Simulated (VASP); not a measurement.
# HfRu (P4mm) in VASP: notebook

HfRu is run at these levels: PBEsol; tasks: single point.

Program: VASP 6.6.1. These are calculated values, not measurements. Logs are shortened: lines on timing, memory, paths and dates and some standing lists are left out, and cuts for length are marked.

**1. The cell of the first run**

The structure is tetragonal, space group P4mm (No. 99). The conventional cell has a = 3.225 Å, b = 3.225 Å, c = 3.225 Å, α = 90.00°, β = 90.00°, γ = 90.00°. Within 3.6 Å of Hf (site symmetry 4mm) lie 8 Ru at 2.71 to 2.88 Å and 6 Hf at 3.23 Å. Ru (site symmetry 4mm) has 8 Hf at 2.71 to 2.88 Å and 6 Ru at 3.22 to 3.23 Å within 3.6 Å.

**2. Single point, PBEsol**

Input file INCAR:

```
PREC = Accurate
ENCUT = 520
EDIFF = 1E-6
ISMEAR = 0
SIGMA = 0.15
LREAL = False
LASPH = True
NELM = 60
ALGO = Fast
ISIF = 2
LWAVE = False
LCHARG = True
GGA = PS
LELF = True
LVHAR = True
NBANDS = 19
```

Input file KPOINTS:

```
Automatic mesh
0
Gamma
  14 14 14
```

Input file POSCAR:

```
HfRu
1.0
    3.2250000000      0.0000000000      0.0000000000
    0.0000000000      3.2250000000      0.0000000000
    0.0000000000      0.0000000000      3.2250000000
Hf Ru
1 1
Direct
    0.0000000000      0.0000000000      0.0000000000
    0.5465116279      0.5000000000      0.5000000000
```

Potentials or basis: VASP PAW PBE potentials, release 64 (Hf_pv, Ru_pv).

Command:

```sh
cat potpaw_PBE.64/Hf_pv/POTCAR potpaw_PBE.64/Ru_pv/POTCAR > POTCAR
mpirun -np 1 vasp_std > vasp.out
```

OUTCAR:

```text
PREC = Accurate
   ENCUT = 520
   EDIFF = 1E-6
   ISMEAR = 0
   LREAL = False
   LASPH = True
   NELM = 60
   ISIF = 2
   GGA = PS

 ion  position               nearest neighbor table
   1  0.000  0.000  0.000-   2 2.71   2 2.71   2 2.71   2 2.71   2 2.88   2 2.88   2 2.88   2 2.88

   2  0.547  0.500  0.500-   1 2.71   1 2.71   1 2.71   1 2.71   1 2.88   1 2.88   1 2.88   1 2.88

  LATTYP: Found a simple cubic cell.
 ALAT       =     3.2250000000

  Lattice vectors:

 A1 = (   3.2250000000,   0.0000000000,   0.0000000000)
 A2 = (   0.0000000000,   3.2250000000,   0.0000000000)
 A3 = (   0.0000000000,   0.0000000000,   3.2250000000)

Analysis of symmetry for initial positions (statically):
=====================================================================
 Subroutine PRICEL returns:
 Original cell was already a primitive cell.

 Routine SETGRP: Setting up the symmetry group for a
 simple cubic supercell.

 Subroutine GETGRP returns: Found  8 space group operations
 (whereof  8 operations were pure point group operations)
 out of a pool of 48 trial point group operations.

The static configuration has the point symmetry C_4v.

Analysis of symmetry for dynamics (positions and initial velocities):
=====================================================================
 Subroutine PRICEL returns:
 Original cell was already a primitive cell.

 Routine SETGRP: Setting up the symmetry group for a
 simple cubic supercell.

 Subroutine GETGRP returns: Found  8 space group operations
 (whereof  8 operations were pure point group operations)
 out of a pool of 48 trial point group operations.

The dynamic configuration has the point symmetry C_4v.

 Subroutine INISYM returns: Found  8 space group operations
 (whereof  8 operations are pure point group operations),
 and found     1 'primitive' translations

----------------------------------------------------------------------------------------

                                     Primitive cell

  volume of cell :      33.5420

  direct lattice vectors                    reciprocal lattice vectors
     3.225000000  0.000000000  0.000000000     0.310077519  0.000000000  0.000000000
     0.000000000  3.225000000  0.000000000     0.000000000  0.310077519  0.000000000
     0.000000000  0.000000000  3.225000000     0.000000000  0.000000000  0.310077519

  length of vectors
     3.225000000  3.225000000  3.225000000     0.310077519  0.310077519  0.310077519

  position of ions in fractional coordinates (direct lattice)
[... 79 lines left out ...]
   EDIFF  = 0.1E-05   stopping-criterion for ELM
   LREAL  =      F    real-space projection
   EDIFFG = 0.1E-04   stopping-criterion for IOM
   NSW    =      0    number of steps for IOM
   IBRION =     -1    ionic relax: 0-MD 1-quasi-New 2-CG
   NFREE  =      0    steps in history (QN), initial steepest desc. (CG)
   ISIF   =      2    stress and relaxation
   ISYM   =      2    0-nonsym 1-usesym 2-fastsym
   POTIM  = 0.5000    time-step for ionic-motion
   TEBEG  =    0.0;   TEEND  =   0.0 temperature during run
   PSTRESS=    0.0 pullay stress
   NELECT =      24.0000    total number of electrons
   NUPDOWN=      -1.0000    fix difference up-down
   EMIN   =  10.00;   EMAX   =-10.00  energy-range for DOS
   EFERMI =   0.00;   METHOD = LEGACY
   ISMEAR =     0;   SIGMA  =   0.15  broadening in eV -4-tet -1-fermi 0-gaus
   EFERMI_NEDOS =   21; number of points for ismear=-14 and -15
   IALGO  =     68    algorithm
   IMIX   =      4    mixing-type and parameters
     AMIX     =   0.40;   BMIX     =  1.00
     AMIX_MAG =   1.60;   BMIX_MAG =  1.00
  volume/ion in A,a.u.               =      16.77       113.18
  Fermi-wavevector in a.u.,A,eV,Ry     =   1.464251  2.767033 29.171312  2.144031
  Thomas-Fermi vector in A             =   2.580249
   LORBIT       =      0    0 simple, 1 ext, 2 COOP (PROOUT), +10 PAW based schemes
   GGA     = PS    functional components
   LHFCALC =     F    Hartree Fock is set to
   AEXX    =    0.0000 exact exchange contribution
   IVDW    =     0    specifies the selected vdW correction
   LEPSILON=     F    determine dielectric tensor
   LRPA    =     F    only Hartree local field effects (RPA)
 non-spin polarized calculation
 RMM-DIIS sequential band-by-band and
 Gauss-broadening in eV      SIGMA  =   0.15
  energy-cutoff  :      520.00
  volume of cell :       33.54
 maximum number of plane-waves:       922
 NGX is ok and might be reduce to    24
   NGX = 11   NGY = 11   NGZ = 11

 number of electron      24.0000006 magnetization

 Free energy of the ion-electron system (eV)
  ---------------------------------------------------
  ext. energy  EPLUGINS =         0.00000000
  ---------------------------------------------------
  free energy    TOTEN  =       -22.17477977 eV

  energy without entropy =      -22.16924819  energy(sigma->0) =      -22.17201398

 E-fermi :   8.5227     XC(G=0): -12.8855

 val. band max:        8.5150461698   @ k =   0.2143   0.5000   0.5000
 cond. band min:       8.5254104138   @ k =   0.5000   0.5000   0.2143
 fundamental gap:      0.0103642441
 Fermi energy:         8.5226841228

 k-point     1 :       0.0000    0.0000    0.0000
  band No.  band energies     occupation
      1     -34.0932      2.00000
      2     -34.0932      2.00000
      3     -34.0866      2.00000
      4     -21.9285      2.00000
      5     -21.9173      2.00000
      6     -21.9173      2.00000
[... 505 lines left out ...]
      6     -21.9100      2.00000
[... 11 lines left out ...]
     18      14.8105      0.00000
     19      21.1426      0.00000

 [... further k-points ...]

------------------------ aborting loop because EDIFF is reached ----------------------------------------

  FORCE on cell =-STRESS in cart. coord.  units (eV):
  Direction    XX          YY          ZZ          XY          YZ          ZX
  --------------------------------------------------------------------------------------
  -------------------------------------------------------------------------------------
  Total       -0.6636646     -0.5231308     -0.5231308      0.0000000      0.0000000      0.0000000
  in kB      -31.7007895    -24.9880149    -24.9880149      0.0000000      0.0000000      0.0000000
  external PRESSURE =     -27.2256065 kB  Pullay stress =       0.0000000 kB

 VOLUME and BASIS-vectors are now :
 -----------------------------------------------------------------------------
  energy-cutoff  :      520.00
  volume of cell :       33.54
      direct lattice vectors                 reciprocal lattice vectors
     3.225000000  0.000000000  0.000000000     0.310077519  0.000000000  0.000000000
     0.000000000  3.225000000  0.000000000     0.000000000  0.310077519  0.000000000
     0.000000000  0.000000000  3.225000000     0.000000000  0.000000000  0.310077519

 POSITION                                       TOTAL-FORCE (eV/Angst)
 -----------------------------------------------------------------------------------
      0.00000      0.00000      0.00000         0.934756      0.000000     -0.000000
      1.76250      1.61250      1.61250        -0.934756     -0.000000      0.000000
 -----------------------------------------------------------------------------------
    total drift:                               -0.000697     -0.000000      0.000001

  FREE ENERGIE OF THE ION-ELECTRON SYSTEM (eV)
  ---------------------------------------------------
  free  energy   TOTEN  =       -22.1747797746 eV

  energy  without entropy=      -22.1692481893  energy(sigma->0) =      -22.17201398
```

OSZICAR:

```text
N       E                     dE             d eps       ncg     rms          rms(c)
DAV:   1     0.164829926977E+03    0.16483E+03   -0.14248E+04 10944   0.129E+03
DAV:   2    -0.189379629075E+02   -0.18377E+03   -0.17963E+03 12071   0.363E+02
DAV:   3    -0.231379642439E+02   -0.42000E+01   -0.41698E+01 12821   0.507E+01
DAV:   4    -0.231716256264E+02   -0.33661E-01   -0.33648E-01 13130   0.459E+00
DAV:   5    -0.231721801918E+02   -0.55457E-03   -0.55447E-03 12961   0.510E-01    0.652E+01
RMM:   6    -0.224703503656E+02    0.70183E+00   -0.14967E+00 11016   0.930E+00    0.322E+01
RMM:   7    -0.229096611179E+02   -0.43931E+00   -0.16687E+00 14256   0.755E+00    0.232E+01
RMM:   8    -0.221809310019E+02    0.72873E+00   -0.10925E+00 11087   0.769E+00    0.362E+00
RMM:   9    -0.221752055303E+02    0.57255E-02   -0.50319E-02 11804   0.154E+00    0.311E+00
RMM:  10    -0.221747054337E+02    0.50010E-03   -0.60925E-03 13060   0.487E-01    0.162E-01
RMM:  11    -0.221747649503E+02   -0.59517E-04   -0.91389E-04 14410   0.187E-01    0.144E-01
RMM:  12    -0.221747800545E+02   -0.15104E-04   -0.17257E-04 14456   0.771E-02    0.629E-02
RMM:  13    -0.221747787421E+02    0.13124E-05   -0.38592E-05 13407   0.457E-02    0.656E-02
RMM:  14    -0.221747796188E+02   -0.87678E-06   -0.13781E-05 14323   0.212E-02    0.190E-02
RMM:  15    -0.221747797746E+02   -0.15571E-06   -0.17577E-06  9890   0.806E-03
   1 F= -.22174780E+02 E0= -.22172014E+02  d E =-.553159E-02
```

stdout:

```text
POSCAR found type information on POSCAR HfRu
 POSCAR found :  2 types and       2 ions
 scaLAPACK will be used
 -----------------------------------------------------------------------------
|                                                                             |
|                                                                             |
|     You enforced a specific xc type in the INCAR file but a different       |
|     I HOPE YOU KNOW WHAT YOU ARE DOING!                                     |
|                                                                             |
 -----------------------------------------------------------------------------

 LDA part: xc-table for (Slater+PW92), standard interpolation
 POSCAR, INCAR and KPOINTS ok, starting setup
 FFT: planning ... GRIDC
 FFT: planning ... GRID_SOFT
 FFT: planning ... GRID
 WAVECAR not read
 entering main loop
```

Wall time 2.9 min (1 thread of Intel Xeon 8259CL, shared host); peak memory 0.29 GiB.

Results:

- Free energy: -22.1748 eV
- Pressure: -2.7 GPa
- Largest force: 0.935 eV/Å
- Band gap on the k mesh: zero (bands 12 and 13 overlap by 1.40 eV)

Forces on the atoms (eV/Å):
```
Hf   0.935  0.000  0.000
Ru  -0.935  0.000  0.000
```

Caveat: the cell differs from its parent crystal (all Ru atoms moved -0.150 Å, as atom 2 towards its neighbour atom 2 (Ru) at 3.225 Å); the PAW data sets were made with another functional, which shifts forces and pressure a little; spin-orbit coupling is left out, which moves the levels of the heavy elements.

**3. Single point, PBEsol**

Input file INCAR:

```
PREC = Accurate ; ENCUT = 520
EDIFF = 1E-6 ; ISMEAR = 0
SIGMA = 0.15 ; LREAL = False
LASPH = True ; NELM = 100
ALGO = Fast ; ISIF = 2
LWAVE = False ; LCHARG = True
GGA = PS ; LELF = True
LVHAR = True ; NBANDS = 19
```

Input file KPOINTS:

```
regular mesh
0
Gamma
  14 14 14
```

POSCAR: that of step 2 with these lines changed.

```diff
@@ -9,2 +9,2 @@
     0.0000000000      0.0000000000      0.0000000000
-    0.5465116279      0.5000000000      0.5000000000
+    0.4186046512      0.5000000000      0.5000000000
```

Potentials or basis: VASP PAW PBE potentials, release 64 (Hf_pv, Ru_pv).

Command:

```sh
cat potpaw_PBE.64/Hf_pv/POTCAR potpaw_PBE.64/Ru_pv/POTCAR > POTCAR
mpirun -np 1 vasp_std > vasp.out
```

It took 2.6 min on 1 thread of Intel Xeon 8259CL, shared host; peak memory 0.29 GiB.

The run converged. Its results:

* Free energy: -22.0334 eV
* Pressure: 0.2 GPa
* Largest force: 1.559 eV/Å
* Band gap on the k mesh: zero (bands 12 and 13 overlap by 0.90 eV)

Forces in eV/Å, atoms in the order of the input:
```
Hf  -1.559  0.000  0.000
Ru   1.559  0.000  0.000
```

Stress tensor (GPa, compression positive):
```
-1.30  0.00  0.00
 0.00  1.01  0.00
 0.00  0.00  1.01
```

Levels at points of the mesh, in eV from the Fermi level:
```tsv
k point	band 10	band 11	band 12	band 13	band 14	band 15
(0.00, 0.00, 0.00)	-1.98	-1.63	-1.63	1.34	2.20	5.24
(0.50, 0.00, 0.00)	-1.89	-1.89	-1.35	-0.51	0.87	1.38
(0.00, 0.50, 0.00)	-2.72	-2.07	-1.37	-0.04	1.00	1.82
(0.50, 0.50, 0.00)	-3.33	-0.17	0.33	0.87	1.67	3.20
(0.00, 0.50, 0.50)	-3.07	-0.13	0.38	1.17	1.17	2.36
(0.50, 0.50, 0.50)	-1.89	-1.79	-1.79	-0.06	-0.04	6.14
```

Caveat: the cell differs from its parent crystal (all Ru atoms moved +0.263 Å, as atom 2 towards its neighbour atom 2 (Ru) at 3.225 Å); the PAW data sets were made with another functional, which shifts forces and pressure a little; spin-orbit coupling is left out, which moves the levels of the heavy elements.

[end of part 1 of 2]
